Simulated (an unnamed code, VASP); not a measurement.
# CaF2 (Fluorite) in two plane-wave programs, part 2 of 2

Wanted: the spread between two codes on one cell, functional and k mesh. The cell is a member of a volume series, scaled by 1.015 from a relaxed one, so a pressure remains.

VASP 6.6.1 and the unnamed code.

So far. Step 3 (unnamed code: single point, LDA, volume scaled by 1.015): The run ends at a pressure of -2.07 GPa.

### 7. The unnamed code: single point, r2SCAN, volume scaled by 1.015

Level of this step: the unnamed code beside VASP: Kohn-Sham DFT, plane waves, r2SCAN (unnamed code).

The same cell, functional, mesh and smearing now go to the unnamed code, which takes its cutoff from its data sets.

The cell is a member of a volume series, scaled by 1.015 from a relaxed one, so a pressure remains.

Input file input.yaml:

```yaml
crystal:
  lattice:
    - [0.0, 2.73970459, 2.73970459]
    - [2.73970459, 0.0, 2.73970459]
    - [2.73970459, 2.73970459, 0.0]
  atoms:
    - { symbol: Ca, position: [0.0, 0.0, 0.0] }
    - { symbol: F, position: [0.75, 0.75, 0.75] }
    - { symbol: F, position: [0.25, 0.25, 0.25] }
hamiltonian:
  xc: r2scan
  pseudopotentials: { kind: paw }
kpoints:
  mp_grid: { grid: [8, 8, 8] }
scf:
  occupations: { method: gaussian, width: 0.03 }
  n_extra_bands: 4
output:
  forces: true
  stress: true
  eigenvalues: true
  write_density: true
  write_potential: true
  elf: true
  volumetric_format: npy
```

Run with:

```console
> dft run input.yaml --threads 2 --pin off --max-ram 4608MiB --backend cpu --events-out ev --progress --plain --runs-dir out
```

Numbers of over 12 decimals in the logs are rounded to 6 here.

The program printed:

```text
[...]
Crystal: 3 atoms, lattice volume = 41.128 Å³
Basis set: ecut = 500 eV, 1037 PW (Γ), exchange–correlation on 120×120×120 points (64 copies of the dense FFT grid, shifted against one another)
Bands: 16, of which v1, the nominal top of the filled ones, is band 12 counted from 1 (11 counted from 0)
Symmetry: 48 space group operations
[...]
k-points: 29 of 512
[...]
--- Band table (eV; the first three rows and the last of 29) ---
  k-point 0: bands = [... 8 lower, 0.5903, 2.3984, 2.3984, 2.3984, 10.5554, 12.6089, 12.6089, 14.7423]
  k-point 1: bands = [... 8 lower, 0.7124, 2.2266, 2.3292, 2.3292, 10.9483, 12.6361, 12.6361, 14.5933]
  k-point 2: bands = [... 8 lower, 1.0011, 1.8622, 2.1514, 2.1514, 11.8475, 12.7019, 12.7019, 14.3435]
  k-point 28: bands = [... 8 lower, 1.6254, 1.6254, 2.3939, 2.5636, 11.7072, 13.1626, 13.4554, 13.4554]
[key lines of the parts left out:]
SCF converged after 6 iterations
Free energy (F): -3448.114288 eV
Fermi energy:    6.605490 eV
P = ⅓ Tr σ = -1.8828 GPa (-18.828 kbar)
```

Wall time 1.9 s (2 threads of Arm Neoverse V2, shared host); peak memory 0.41 GiB.

The run ends at a pressure of -1.88 GPa.

### 8. Differences

What differs besides the data sets and the points named for the pairs above, as far as they apply: VASP keeps PBE cores, the unnamed code makes them for the functional; the cutoff is 500 eV in the unnamed code and 520 eV in VASP. Total energies have different zeros and are not compared.

Compared:

```
                                        quantity  unnamed  VASP  difference
                                  pressure (GPa)   -1.88  -1.45       -0.43
pressure without the unnamed code's Pulay correction (GPa)   -1.99  -1.45       -0.54
                          gap on the k mesh (eV)   7.900  7.889      +0.011
```

A gap on the mesh is an upper bound, since the band edges may lie between its points. The unnamed code's pressure holds a Pulay correction of 0.11 GPa; VASP's holds none.

### 9. Further runs

Further runs change the set-up of one program: the unnamed code's method, potentials or start, or VASP's data sets, cutoff or form of LDA. The table gives the unnamed code less VASP for each quantity, since a change that brings one quantity closer may part another.

| run | pressure (GPa) | gap on the k mesh (eV) |
| --- | --- | --- |
| as above | -0.43 | 0.011 |
| unnamed code's all-electron LAPW method | -0.46 | 0.0089 |

The further unnamed-code run took 5.8 s on 2 threads of Arm Neoverse V2, shared host.

### 10. The unnamed code: single point, RPBE, volume scaled by 1.015

A single point gives forces, pressure and levels at one fixed geometry, so differences don't come from the geometry; what else differs is listed under the comparison. The cell compared in this pair holds 44.92 Å³, against 41.13 Å³ for the pair before.

The cell is a member of a volume series, scaled by 1.015 from a relaxed one, so a pressure remains.

input.yaml, the sections that differ from step 7:

```yaml
crystal:
  lattice:
    - [0.0, 2.82139226, 2.82139226]
    - [2.82139226, 0.0, 2.82139226]
    - [2.82139226, 2.82139226, 0.0]
  atoms:
    - { symbol: Ca, position: [0.0, 0.0, 0.0] }
    - { symbol: F, position: [0.75, 0.75, 0.75] }
    - { symbol: F, position: [0.25, 0.25, 0.25] }
hamiltonian:
  xc: rpbe
  pseudopotentials: { kind: paw }
output:
  forces: true
  stress: true
  eigenvalues: true
# kpoints, scf: as in step 7
```

The program printed:

```text
[...]
Crystal: 3 atoms, lattice volume = 44.918 Å³
Basis set: ecut = 420 eV, 893 PW (Γ), exchange–correlation on 54×54×54 points (8 copies of the dense FFT grid, shifted against one another)
Bands: 16, of which v1, the nominal top of the filled ones, is band 12 counted from 1 (11 counted from 0)
Symmetry: 48 space group operations
[...]
k-points: 29 of 512
[...]
--- Band table (eV; the first three rows and the last of 29) ---
  k-point 0: bands = [... 8 lower, 0.8536, 2.4079, 2.4079, 2.4079, 9.7096, 11.4776, 11.4776, 13.1135]
  k-point 1: bands = [... 8 lower, 0.9521, 2.2544, 2.3474, 2.3474, 10.0824, 11.5021, 11.5021, 12.9884]
  k-point 2: bands = [... 8 lower, 1.1875, 1.9285, 2.1895, 2.1895, 10.9439, 11.5618, 11.5618, 12.8036]
  k-point 28: bands = [... 8 lower, 1.7198, 1.7198, 2.4107, 2.5667, 10.9201, 11.9425, 12.0285, 12.0285]
[key lines of the parts left out:]
SCF converged after 6 iterations
Free energy (F): -3448.171949 eV
Fermi energy:    6.176449 eV
P = ⅓ Tr σ = -1.0837 GPa (-10.837 kbar)
```

Run time: 0.72 s. Hardware: 2 threads; peak memory 0.28 GiB; 1.2 s of CPU time.

The run ends at a pressure of -1.08 GPa.

### 11. VASP: single point, RPBE, volume scaled by 1.015

The same cell, functional, mesh and smearing now go to VASP, with its own data sets and cutoff.

The input asks for a relaxation, which ended at its first step since no free force or stress exceeded the threshold; so it serves as a single point.

Input file INCAR:

```
SYSTEM = CaF2
PREC = Accurate
ENCUT = 520
EDIFF = 1E-06
NELM = 100
ISMEAR = 0
SIGMA = 0.03
LREAL = .FALSE.
ALGO = Normal
GGA = RP
NBANDS = 18
LORBIT = 11
LWAVE = .FALSE.
LCHARG = .FALSE.
KPAR = 8
IBRION = 2
NSW = 30
ISIF = 4
EDIFFG = -0.01
```

Input file POSCAR:

```
CaF2
1.0
    0.0000000000      2.8213922559      2.8213922559
    2.8213922559      0.0000000000      2.8213922559
    2.8213922559      2.8213922559      0.0000000000
Ca F
1 2
Direct
    0.0000000000      0.0000000000      0.0000000000
    0.7500000000      0.7500000000      0.7500000000
    0.2500000000      0.2500000000      0.2500000000
```

Input file KPOINTS:

```
Automatic mesh
0
Gamma
8 8 8
0 0 0
```

Potentials, in the order of the species: Ca_sv and F (PBE family, release 64).

Run with:

```console
> mpirun -np 8 vasp_std
```

The program printed:

```text
[banner, memory and clock lines left out]
running    8 mpi-ranks, on    1 nodes
[...]
[... a notice as in an earlier step ...]

 [... a notice as in an earlier step ...]

 LDA part: xc-table for (Slater+PW92), standard interpolation
 POSCAR, INCAR and KPOINTS ok, starting setup
[...]
entering main loop
       N       E                     dE             d eps       ncg     rms          rms(c)
DAV:   1     0.212853286185E+03    0.21285E+03   -0.13577E+04  1044   0.133E+03
DAV:   2    -0.685822782767E+01   -0.21971E+03   -0.21340E+03  1270   0.354E+02
DAV:   3    -0.174789105065E+02   -0.10621E+02   -0.10589E+02  1166   0.821E+01
DAV:   4    -0.178506719735E+02   -0.37176E+00   -0.37142E+00  1728   0.118E+01
[...]
DAV:  11    -0.165379073806E+02   -0.32589E-04   -0.10189E-04  1522   0.828E-02    0.133E-02
DAV:  12    -0.165379314540E+02   -0.24073E-04   -0.50692E-05  1064   0.573E-02    0.704E-03
DAV:  13    -0.165379310304E+02    0.42359E-06   -0.67398E-06  1512   0.197E-02
   1 F= -.16537931E+02 E0= -.16537931E+02  d E =-.165379E+02
[...]
reached required accuracy - stopping structural energy minimisation
```

Hardware: 8 MPI ranks of Intel Xeon Platinum 8375C at 2.90GHz (Ice Lake), shared host.

OUTCAR, selected parts (step 11):

```text
  Total       -0.2687852     -0.2687852     -0.2687852      0.0000000      0.0000000      0.0000000
  in kB       -9.5872840     -9.5872840     -9.5872840      0.0000000      0.0000000      0.0000000
  external PRESSURE =      -9.5872840 kB  Pullay stress =       0.0000000 kB

 POSITION                                       TOTAL-FORCE (eV/Angst)
 -----------------------------------------------------------------------------------
      0.00000      0.00000      0.00000        -0.000000     -0.000000      0.000000
      4.23209      4.23209      4.23209         0.000000      0.000000     -0.000000
      1.41070      1.41070      1.41070        -0.000000     -0.000000      0.000000
 -----------------------------------------------------------------------------------
    total drift:                                0.000000     -0.000000      0.000000

  FREE ENERGIE OF THE ION-ELECTRON SYSTEM (eV)
  ---------------------------------------------------
  free  energy   TOTEN  =       -16.5379310304 eV

  energy  without entropy=      -16.5379310304  energy(sigma->0) =      -16.53793103

[... 2 parts as in an earlier step ...]

[... 2 further parts left out ...]
[key lines of the parts left out:]
E-fermi :  -1.0843
```

### 12. Side by side

What differs besides the data sets and the points named for the pairs above, as far as they apply: the unnamed code makes its cores anew for this functional, VASP keeps those of its PBE data sets; VASP leaves aspherical gradient terms in its spheres out (LASPH is not set), the unnamed code keeps them. Total energies have different zeros and are not compared.

Compared:

```
                                        quantity  unnamed  VASP  difference
                                  pressure (GPa)   -1.08  -0.96       -0.13
pressure without the unnamed code's Pulay correction (GPa)   -1.52  -0.96       -0.57
                          gap on the k mesh (eV)   7.066  7.043      +0.023
```

A gap on the mesh is an upper bound, since the band edges may lie between its points. The unnamed code's pressure holds a Pulay correction of 0.44 GPa; VASP's holds none.

### 13. Further runs

Further runs change the set-up of one program: the unnamed code's method, potentials or start, or VASP's data sets, cutoff or form of LDA. The table gives the unnamed code less VASP for each quantity, since a change that brings one quantity closer may part another.

| run | pressure (GPa) | gap on the k mesh (eV) |
| --- | --- | --- |
| as above | -0.13 | 0.023 |
| unnamed code's all-electron LAPW method | -0.16 | 0.017 |

The further unnamed-code run took 4.9 s on 2 threads of Arm Neoverse V2, shared host.

### 14. Outcome

| Property | Result |
| --- | --- |
| difference in gap on the k mesh (single point, LDA, volume scaled by 1.015) | 0.025 eV |
| difference in pressure (single point, LDA, volume scaled by 1.015) | -0.53 GPa |
| difference in gap on the k mesh (single point, r2SCAN, volume scaled by 1.015) | 0.011 eV |
| difference in gap on the k mesh (single point, RPBE, volume scaled by 1.015) | 0.023 eV |

In words: The difference in pressure is -0.53 GPa (single point, LDA, volume scaled by 1.015), within the 1 GPa picked in this series as the mark of a large difference. Single point, LDA, volume scaled by 1.015, the unnamed code's all-electron LAPW method: the difference in gap on the k mesh goes from 0.025 to 0.011 eV. For single point, r2SCAN, volume scaled by 1.015, no further run moves any of the tabulated differences by more than a quarter of its size. Single point, RPBE, volume scaled by 1.015, the unnamed code's all-electron LAPW method: the difference in gap on the k mesh goes from 0.023 to 0.017 eV. 2 further runs of this series are not shown here. Such differences can come from data sets, numerical settings and the points named under the comparisons, not from the functional's error against experiment.

[Lines on the potential files, build, host, timing and source positions are cut from VASP's logs without a mark.]

[Logs are printed without paths, hosts, clocks, repeated set-up lines and the standing remarks that a program may print on its own settings, such as how far it seeks lower states.]

[Hosts, paths, dates, database ids (printed as entryN), source tags and the programs' standing remarks are cut or masked in the printed files.]
